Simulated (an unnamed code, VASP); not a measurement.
# B2O3 (glassy B2O3): VASP beside the unnamed code

Aim: how closely do two programs agree when they are given the same cell, functional and k mesh? Of the first pair: The structure shown is the start of the unnamed-code relaxation below; VASP solves that cell, so the two are compared at the walk's first step.

Calculated with the unnamed code; plane waves, with VASP 6.6.1 beside it; r2SCAN.

### Step 1. Set-up

The cell holds 130 atoms: 52 B and 78 O. Its edges and angles: a = 11.435 Å, b = 11.435 Å, c = 11.435 Å, α = 90.0°, β = 90.0°, γ = 90.0°. As first built, before any earlier steps moved the atoms or strained the cell (in the runner's words): 130 atoms (52 B, 78 O) placed at random at 1.93 g/cm^3, melted at 3000 K for 20 ps at fixed volume with the Buckingham and Coulomb pair potential of Guillot and Sator (Geochim. Cosmochim. Acta 71, 1249 (2007)) with the boron terms of Wang et al. (J. Non-Cryst. Solids 498, 294 (2018)). Quenched from 3000 K to 300 K at 20 K/ps and fixed volume, held 10 ps at zero pressure.

### Step 2. The unnamed code: relaxation, r2SCAN

The unnamed code runs on its default PAW (the set named soft_2) files.

The two programs are compared at the cell with which this relaxation starts, whose forces are those of its first step.

File input.yaml:

```yaml
crystal:
  lattice:
    - [11.43473, 0.0, 0.0]
    - [0.0, 11.43473, 0.0]
    - [0.0, 0.0, 11.43473]
  atoms:
    - { symbol: B, position: [0.53157, 0.69807, 0.9428] }
    - { symbol: B, position: [0.41129, 0.26164, 0.58626] }
    - { symbol: B, position: [0.25368, 0.58442, 0.52207] }
    - { symbol: B, position: [0.73033, 0.25483, 0.9131] }
    - { symbol: B, position: [0.14759, 0.15471, 0.22278] }
    - { symbol: B, position: [0.92768, 0.71579, 0.02254] }
    - { symbol: B, position: [0.8754, 0.60417, 0.4288] }
    - { symbol: B, position: [0.73578, 0.30276, 0.37642] }
    - { symbol: B, position: [0.61278, 0.9693, 0.81737] }
    - { symbol: B, position: [0.29434, 0.79631, 0.61311] }
    - { symbol: B, position: [0.80573, 0.47371, 0.87691] }
    - { symbol: B, position: [0.39316, 0.40672, 0.19874] }
    - { symbol: B, position: [0.07799, 0.38628, 0.21321] }
    - { symbol: B, position: [0.6718, 0.41565, 0.17052] }
    - { symbol: B, position: [0.86299, 0.09427, 0.36326] }
    - { symbol: B, position: [0.52931, 0.03542, 0.21778] }
    - { symbol: B, position: [0.00802, 0.37137, 0.94091] }
    - { symbol: B, position: [0.43708, 0.04875, 0.94767] }
    - { symbol: B, position: [0.00376, 0.98661, 0.8044] }
    - { symbol: B, position: [0.14312, 0.80065, 0.35249] }
    - { symbol: B, position: [0.97275, 0.14366, 0.98168] }
    - { symbol: B, position: [0.91886, 0.91823, 0.23024] }
    - { symbol: B, position: [0.57325, 0.81924, 0.15] }
    - { symbol: B, position: [0.19616, 0.37269, 0.58238] }
    - { symbol: B, position: [0.45348, 0.08024, 0.42905] }
    - { symbol: B, position: [0.71159, 0.09662, 0.08614] }
    - { symbol: B, position: [0.10164, 0.01017, 0.40868] }
    - { symbol: B, position: [0.07556, 0.96671, 0.08021] }
    - { symbol: B, position: [0.36462, 0.7729, 0.29825] }
    - { symbol: B, position: [0.26062, 0.67339, 0.89793] }
[... 94 atom lines left out ...]
    - { symbol: O, position: [0.099, 0.32128, 0.63843] }
    - { symbol: O, position: [0.76868, 0.56968, 0.81298] }
    - { symbol: O, position: [0.01343, 0.89694, 0.15765] }
    - { symbol: O, position: [0.96886, 0.26192, 0.97454] }
    - { symbol: O, position: [0.09543, 0.02282, 0.73624] }
    - { symbol: O, position: [0.81487, 0.87275, 0.59238] }
kpoints:
  mp_grid: { grid: [1, 1, 1] }
hamiltonian:
  xc: r2scan
scf:
  occupations: { method: fixed }
output:
  forces: true
relax:
  f_tol: 0.05
  max_steps: 150
  cell: {}
```

The run is started by

```bash
$ dft run input.yaml --threads 4 --pin off --max-ram 8192MiB --backend cpu --events-out ev --progress --plain --runs-dir out
```

Numbers of over 12 decimals in the logs are rounded to 6 here.

Log:

```text
Engine: dft, x86_64-unknown-linux-gnu
Pseudopotentials: kind: paw
Pseudopotential: B, paw, valence charge 3, recommended cutoff 500 eV (meta_gga), B.paw
Pseudopotential: O, paw, valence charge 6, recommended cutoff 500 eV (meta_gga), O.paw
Functional definition: r2SCAN
  parameter k0 = 0.174
  parameter k1 = 0.065
  parameter a1 = 4.9479
  exchange = r2scan_x(k0 = k0, k1 = k1, a1 = a1)
  correlation = r2scan_c
Crystal: 130 atoms, lattice volume = 1495.126 Å³
Basis set: ecut = 500 eV, 37993 PW (Γ), exchange–correlation on 360×360×360 points (64 copies of the dense FFT grid, shifted against one another)
Bands: 442, of which v1, the nominal top of the filled ones, is band 312 counted from 1 (311 counted from 0)
Symmetry: 1 space group operations
Space group: P1 (ITA 1), of the structure as read, at distance tolerance 1.1e-4 Å
k-points: 1
Non-local potential: B, projectors of the file, l = 0: 2, l = 1: 2, l = 2: 1
Non-local potential: O, projectors of the file, l = 0: 2, l = 1: 2, l = 2: 1
PAW form: soft (Blöchl's): semilocal exchange-correlation on the pseudo side does not see the compensation charge
PAW frozen core: B, regenerated for the run's functional (the file was generated under x = pbe(κ = 0.804, μ = 0.219515), c = pbe(β = 0.066725))
PAW frozen core: O, regenerated for the run's functional (the file was generated under x = pbe(κ = 0.804, μ = 0.219515), c = pbe(β = 0.066725))
PAW one-centre angular grid: B, 302 points (default); XC on 160 Gauss nodes
PAW one-centre angular grid: O, 302 points (default); XC on 160 Gauss nodes
Initial density: superposition of atomic densities (neutral atoms: chi_scale 0, normalization atom), corrected by the library's trained network
Initial wavefunctions: pseudopotential atomic-orbital guess
Functional: x = r2scan, c = r2scan; τ floored in thin density (d = 2e-4 eV/Å³)
SCF iter   1: F=—  HF=-52587.002200 eV  |F-HF|=—  |Δ(HF+E_count)|=         —  Δρ=9.02e-3  dr2=1.08e0  dr2_τ=1.34e1  ethr=1.77e-3  ⟨swp⟩=6.0  Hψ=1427  notcnv=0  defer=128
preconditioner: auto → Resta (q_TF=auto, 2.359 Å⁻¹)  ε∞=2.8  [insulator: Δε(μ)=5.754 eV  Ē_g=18.042 eV  n_scr=340 (ndim 8)  ℏωp=24.0 eV  f_vac=0.181  ε∞_Penn≈2.8]
SCF iter   2: F=—  HF=-52591.031822 eV  |F-HF|=—  |Δ(HF+E_count)|=    4.03e0  Δρ=5.22e-3  dr2=2.54e-1  dr2_τ=2.28e-2  ethr=1.73e-4  ⟨swp⟩=3.0  Hψ=767  notcnv=0  defer=128
SCF iter   3: F=—  HF=-52591.003857 eV  |F-HF|=—  |Δ(HF+E_count)|=   2.80e-2  Δρ=1.06e-3  dr2=1.47e-2  dr2_τ=3.67e-3  ethr=4.07e-5  ⟨swp⟩=4.0  Hψ=528  notcnv=0  defer=94
automatic band count: iteration 3 solves 408 bands in place of 442: the levels show a gap, and the empty bands left out lie too high to hold charge; the band table lists the bands solved (type scf.n_extra_bands for more)
SCF iter   4: F=—  HF=-52591.005080 eV  |F-HF|=—  |Δ(HF+E_count)|=   1.22e-3  Δρ=2.85e-4  dr2=7.99e-4  dr2_τ=1.34e-4  ethr=2.35e-6  ⟨swp⟩=3.0  Hψ=631  notcnv=0  defer=94
SCF iter   5: F=—  HF=-52591.005383 eV  |F-HF|=—  |Δ(HF+E_count)|=   3.03e-4  Δρ=1.30e-4  dr2=2.15e-4  dr2_τ=2.61e-5  ethr=1.28e-7  ⟨swp⟩=2.0  Hψ=628  notcnv=0  defer=94
SCF iter   6: F=—  HF=-52591.005460 eV  |F-HF|=—  |Δ(HF+E_count)|=   7.74e-5  Δρ=3.86e-5  dr2=2.53e-5  dr2_τ=1.80e-6  ethr=3.45e-8  ⟨swp⟩=2.0  Hψ=572  notcnv=0  defer=94
SCF iter   7: F=—  HF=-52591.009445 eV  |F-HF|=—  |Δ(HF+E_count)|=   3.98e-3  Δρ=1.35e-5  dr2=2.60e-6  dr2_τ=2.06e-7  ethr=4.06e-9  ⟨swp⟩=2.0  Hψ=719  notcnv=0  defer=94
SCF iter   8: F=—  HF=-52591.009447 eV  |F-HF|=—  |Δ(HF+E_count)|=   1.85e-6  Δρ=7.26e-6  dr2=6.50e-7  dr2_τ=5.99e-8  ethr=4.16e-10  ⟨swp⟩=2.0  Hψ=625  notcnv=0  defer=94
SCF iter   9: F=-52591.009447 eV  HF=-52591.009447 eV  |F-HF|=5.41e-8  |Δ(HF+E_count)|=   1.26e-7  Δρ=1.43e-6  dr2=3.22e-8  dr2_τ=2.60e-9  ethr=1.60e-11  ⟨swp⟩=3.0  Hψ=1383  notcnv=0
SCF 1 converged in 9 iterations: F = -52591.009447 eV  dr2 = 3.22e-8
  greatest PAW one-centre occupation: 0.869 electrons in one spin orbital (limit 2), on the O atom at site 126 (counted from 0), in its partial waves of l = 0
relax step   1: F+E_penalty+E_count = -52591.00944687 eV  Δ(F+E_penalty+E_count) = +0.000e0 eV  max|allowed force component| = 3.595e0 eV/Å  Δτ_max = 0.0000 Å  P = -13.971 GPa  Ω = 1495.126 Å³  (9 SCF iters, dr2 threshold 1.00e-7 eV, accepted)
Crystal: 130 atoms, lattice volume = 1435.383 Å³
Basis set: ecut = 500 eV, 36447 PW (Γ), exchange–correlation on 360×360×360 points (64 copies of the dense FFT grid, shifted against one another)
Initial density: handed on by an earlier stage of this run
Initial wavefunctions: those handed on with the density
iter 1 solved again at ethr=3.40e-4 eV; its pass at ethr=3.10e-3 eV (dr2=2.12e0 eV) is discarded
SCF iter   1: F=—  HF=-52601.459109 eV  |F-HF|=—  |Δ(HF+E_count)|=         —  Δρ=1.53e-2  dr2=2.09e0  dr2_τ=8.98e0  ethr=3.40e-4  ⟨swp⟩=2.0  Hψ=1450  notcnv=0  defer=92
[...]
- { symbol: B, position: [0.209186, 0.329914, 0.624752] }
    - { symbol: B, position: [0.494204, 0.116334, 0.445999] }
    - { symbol: B, position: [0.695966, 0.106354, 0.047572] }
    - { symbol: B, position: [0.133196, 0.030244, 0.399468] }
    - { symbol: B, position: [0.051139, 0.943993, 0.076027] }
    - { symbol: B, position: [0.382062, 0.759595, 0.348038] }
    - { symbol: B, position: [0.263979, 0.663339, 0.974249] }
    - { symbol: B, position: [0.066883, 0.624664, 0.293331] }
    - { symbol: B, position: [0.653414, 0.443943, 0.528553] }
    - { symbol: B, position: [0.860901, 0.176093, 0.679798] }
    - { symbol: B, position: [0.739121, 0.763104, 0.276706] }
    - { symbol: B, position: [0.973618, 0.582212, 0.605634] }
    - { symbol: B, position: [0.718398, 0.895772, 0.938537] }
    - { symbol: B, position: [0.349184, 0.597960, 0.180461] }
    - { symbol: B, position: [0.544691, 0.459912, 1.015793] }
    - { symbol: B, position: [0.866326, 0.538828, 0.095194] }
    - { symbol: B, position: [0.505133, 0.885995, 0.484709] }
    - { symbol: B, position: [0.424190, 0.363561, 0.832540] }
    - { symbol: B, position: [1.004283, 0.342300, 0.627130] }
    - { symbol: B, position: [0.225584, 0.432862, 0.903213] }
    - { symbol: B, position: [0.448372, 0.762559, 0.781509] }
    - { symbol: B, position: [0.210868, 0.968016, 0.609123] }
    - { symbol: B, position: [1.001515, 0.750240, 0.765020] }
    - { symbol: B, position: [0.689678, 0.821989, 0.609603] }
    - { symbol: B, position: [0.314876, 0.188921, 0.163859] }
    - { symbol: B, position: [0.735584, 0.593745, 0.687016] }
    - { symbol: B, position: [0.242388, 0.883884, 0.979955] }
    - { symbol: B, position: [0.463525, 0.461233, 0.440800] }
    - { symbol: B, position: [0.808816, 0.991292, 0.548808] }
    - { symbol: O, position: [0.935561, 0.444313, 0.139629] }
    - { symbol: O, position: [0.492294, 0.046603, 0.930621] }
    - { symbol: O, position: [0.874899, 0.081759, 0.595661] }
    - { symbol: O, position: [0.464848, 0.780784, 0.431471] }
    - { symbol: O, position: [0.214766, 0.140270, 0.172934] }
    - { symbol: O, position: [0.642594, 0.131725, 0.155343] }
    - { symbol: O, position: [0.013755, 0.635190, 0.708902] }
    - { symbol: O, position: [0.306259, 0.673186, 0.090723] }
    - { symbol: O, position: [0.454316, 0.889010, 0.783313] }
    - { symbol: O, position: [0.778950, 0.000762529, 0.428070] }
    - { symbol: O, position: [0.719745, 0.202330, -0.024649] }
    - { symbol: O, position: [0.525817, 0.805458, 0.053065] }
    - { symbol: O, position: [0.388916, 0.153597, 0.075642] }
    - { symbol: O, position: [0.478437, 0.412256, 0.327534] }
    - { symbol: O, position: [0.808452, 0.833276, 0.216934] }
    - { symbol: O, position: [0.299026, 0.249607, 0.612727] }
    - { symbol: O, position: [0.633124, 0.756173, 0.233623] }
    - { symbol: O, position: [0.987702, 0.458162, 0.578043] }
    - { symbol: O, position: [0.908444, 0.633285, 0.032578] }
    - { symbol: O, position: [0.607192, 0.391137, 0.097408] }
    - { symbol: O, position: [0.292981, 0.842326, 0.335185] }
    - { symbol: O, position: [0.728114, 0.397755, 0.271032] }
    - { symbol: O, position: [0.391512, 0.701090, 0.692704] }
    - { symbol: O, position: [0.071219, 0.296131, 0.198654] }
[...]
- { symbol: O, position: [0.885009, 0.030011, 0.253645] }
    - { symbol: O, position: [0.357802, 0.472018, 0.482701] }
    - { symbol: O, position: [0.106950, 0.283228, 0.639962] }
    - { symbol: O, position: [0.801823, 0.570155, 0.788429] }
    - { symbol: O, position: [-0.024223, 0.874915, 0.130766] }
    - { symbol: O, position: [0.983640, 0.236716, 0.920846] }
    - { symbol: O, position: [0.169172, 0.010375, 0.719370] }
    - { symbol: O, position: [0.783042, 0.890799, 0.615205] }
```

It took 11 min on 4 threads of AMD EPYC 9R45 (Zen 5), shared host; peak memory 4.2 GiB.

In the SCF lines HF is the Harris–Foulkes energy and dr2 the Hartree energy of the density residual, in eV; the loop may stop once dr2 is under the threshold and the program's other checks hold. Hψ counts applications of the Hamiltonian.

### Step 3. VASP: single point, r2SCAN, start cell, pair 1

The same cell, functional and mesh now go to VASP, with its own data sets.

Lines of VASP's logs that name or quote its potential files are left out.

File INCAR:

```
SYSTEM = B2O3
PREC = Accurate
ENCUT = 580
EDIFF = 1E-06
NELM = 120
ISMEAR = 0
SIGMA = 0.01
LREAL = Auto
ALGO = Normal
METAGGA = R2SCAN
LASPH = .TRUE.
NBANDS = 403
LORBIT = 11
LWAVE = .FALSE.
LCHARG = .FALSE.
ISIF = 2
GGA_COMPAT = .FALSE.
EFERMI = MIDGAP
LMIXTAU = .TRUE.
```

File POSCAR:

```
B2O3
1.0
   11.4347300000      0.0000000000      0.0000000000
    0.0000000000     11.4347300000      0.0000000000
    0.0000000000      0.0000000000     11.4347300000
B O
52 78
Direct
    0.5315735483      0.6980663295      0.9428031969
    0.4112908656      0.2616415079      0.5862578303
    0.2536832964      0.5844213200      0.5220674209
    0.7303276947      0.2548289291      0.9131042010
    0.1475942152      0.1547128791      0.2227774508
    0.9276825950      0.7157930270      0.0225366056
    0.8754032671      0.6041681789      0.4287989310
    0.7357760087      0.3027618492      0.3764234048
    0.6127822869      0.9693014177      0.8173695400
    0.2943401375      0.7963108880      0.6131058626
    0.8057295625      0.4737059817      0.8769074565
    0.3931618849      0.4067170803      0.1987366558
    0.0779904729      0.3862793437      0.2132101064
    0.6718042315      0.4156460188      0.1705156134
    0.8629937043      0.0942741980      0.3632617473
    0.5293085189      0.0354184139      0.2177838917
    0.0080194285      0.3713686287      0.9409142149
    0.4370807181      0.0487462319      0.9476743220
    0.0037604736      0.9866083414      0.8044002788
    0.1431166280      0.8006485505      0.3524875533
    0.9727470609      0.1436588358      0.9816759993
    0.9188586001      0.9182289394      0.2302371809
    0.5732535880      0.8192410315      0.1499991692
    0.1961567960      0.3726891671      0.5823836680
    0.4534781320      0.0802380117      0.4290525443
    0.7115865438      0.0966179350      0.0861410807
    0.1016377300      0.0101707692      0.4086760247
    0.0755592830      0.9667128126      0.0802117759
    0.3646172669      0.7728997536      0.2982492809
    0.2606183093      0.6733871285      0.8979311274
[... 94 atom lines left out ...]
    0.0989966532      0.3212843679      0.6384322148
    0.7686757798      0.5696767654      0.8129794057
    0.0134327614      0.8969429099      0.1576512957
    0.9688641533      0.2619213571      0.9745398448
    0.0954285759      0.0228164548      0.7362395089
    0.8148683878      0.8727534450      0.5923795315
```

File KPOINTS:

```
Automatic mesh
0
Gamma
1 1 1
0 0 0
```

The projector-augmented-wave data sets are B and O (PBE family, release 64).

The run is started by

```bash
$ export OMP_NUM_THREADS=3
$ mpirun -np 1 vasp_gam
```

Log:

```text
[banner, memory and clock lines left out]
running    1 mpi-ranks, on    1 nodes
[...]
Offloading initialized ...    1 GPUs detected
[...]
|                                                                             |
|               ----> ADVICE to this user running VASP <----                  |
|                                                                             |
|     You enforced a specific xc type in the INCAR file but a different       |
|     [... a line on the potential file left out ...]
|     I HOPE YOU KNOW WHAT YOU ARE DOING!                                     |
|                                                                             |

 LDA part: xc-table for (None), standard interpolation
 POSCAR, INCAR and KPOINTS ok, starting setup
[...]
entering main loop
       N       E                     dE             d eps       ncg     rms          rms(c)
DAV:   1     0.590110577441E+04    0.59011E+04   -0.40496E+05   806   0.170E+03
DAV:   2    -0.894845106170E+03   -0.67960E+04   -0.65251E+04  1001   0.413E+02
DAV:   3    -0.143642921294E+04   -0.54158E+03   -0.53648E+03   932   0.122E+02
DAV:   4    -0.144695510871E+04   -0.10526E+02   -0.10480E+02   940   0.180E+01
[...]
DAV:  17    -0.115344866849E+04   -0.22580E-05   -0.31936E-05   908   0.136E-02    0.965E-03
DAV:  18    -0.115344866670E+04    0.17970E-05   -0.73866E-06   916   0.738E-03    0.398E-03
DAV:  19    -0.115344866686E+04   -0.16021E-06   -0.22174E-06   580   0.398E-03
   1 F= -.11534487E+04 E0= -.11534487E+04  d E =0.000000E+00
```

Parts of OUTCAR (step 3):

```text
  FREE ENERGIE OF THE ION-ELECTRON SYSTEM (eV)
  ---------------------------------------------------
  free  energy   TOTEN  =     -1153.4486668560 eV

  energy  without entropy=    -1153.4486668560  energy(sigma->0) =    -1153.44866686
```

The run ends at a pressure of -13.85 GPa, with forces up to 4.5 eV/Å.

(Part 1 of 2 ends here.)

[Lines on the potential files, build, host, timing and source positions are cut from VASP's logs without a mark.]

[Logs are printed without paths, hosts, clocks, repeated set-up lines and the standing remarks that a program may print on its own settings, such as how far it seeks lower states.]

[Hosts, paths, dates, database ids (printed as entryN), source tags and the programs' standing remarks are cut or masked in the printed files.]

[VASP runs that did not converge can be left out without a line of their own.]
